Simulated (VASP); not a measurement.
Write the native input for VASP 6.6.1 that does the following.

| Quantity | Value |
| --- | --- |
| Task | single point |
| Functional | PBE |
| Potentials or basis | VASP PAW PBE potentials, release 64 (Hg, Pt) |
| Cutoff | 520 eV |
| k mesh | 6 × 6 × 1 |
| Occupations | methfessel-paxton, width 0.1 eV |
| Spin | no spin polarisation |
| Dipole correction | yes |
| Further INCAR settings | ALGO = Normal; EDIFF = 1e-07; NBANDS = 54 |

The structure of HgPt lies in POSCAR:

```
HgPt
1.0
    2.9710000000      0.0000000000      0.0000000000
    0.0000000000      2.9710000000      0.0000000000
    0.0000000000      0.0000000000     25.3875000000
Hg Pt
4 4
Direct
    0.0000000000      0.0000000000      0.2363367799
    0.0000000000      0.0000000000      0.3870014771
    0.0000000000      0.0000000000      0.5376661743
    0.0000000000      0.0000000000      0.6883308715
    0.5000000000      0.5000000000      0.3116691285
    0.5000000000      0.5000000000      0.4623338257
    0.5000000000      0.5000000000      0.6129985229
    0.5000000000      0.5000000000      0.7636632201
```

One way to write it, as run:

INCAR

```
  PREC = Accurate
  ENCUT = 520
  EDIFF = 1E-7
  ISMEAR = 1
  SIGMA = 0.1
  LREAL = False
  LASPH = True
  NELM = 100
  ALGO = Normal
  ISIF = 2
  LWAVE = False
  LCHARG = True
  LDIPOL = True
  IDIPOL = 3
  DIPOL = 0.5 0.5 0.500
  GGA = PE
  LELF = True
  LVHAR = True
  LVACPOTAV = True
  NBANDS = 54
```

KPOINTS

```
Automatic mesh
0
Gamma
  6 6 1
```

Potentials or basis: VASP PAW PBE potentials, release 64 (Hg, Pt).

Launch:

```console
$ cat potpaw_PBE.64/Hg/POTCAR potpaw_PBE.64/Pt/POTCAR > POTCAR
$ mpirun -np 1 vasp_std > vasp.out
```

Results of the run:

```yaml
Largest_force: 0.900 eV/Å
Band_gap_on_the_k_mesh: none (metal or under the smearing width)
Work_function_of_the_upper_face: 5.60 eV
Work_function_of_the_lower_face: 4.31 eV
```

Run time: 4.2 min on 1 thread of Intel(R) Xeon(R) 6975P-C (Granite Rapids), on a shared host, peak memory 0.38 GiB.
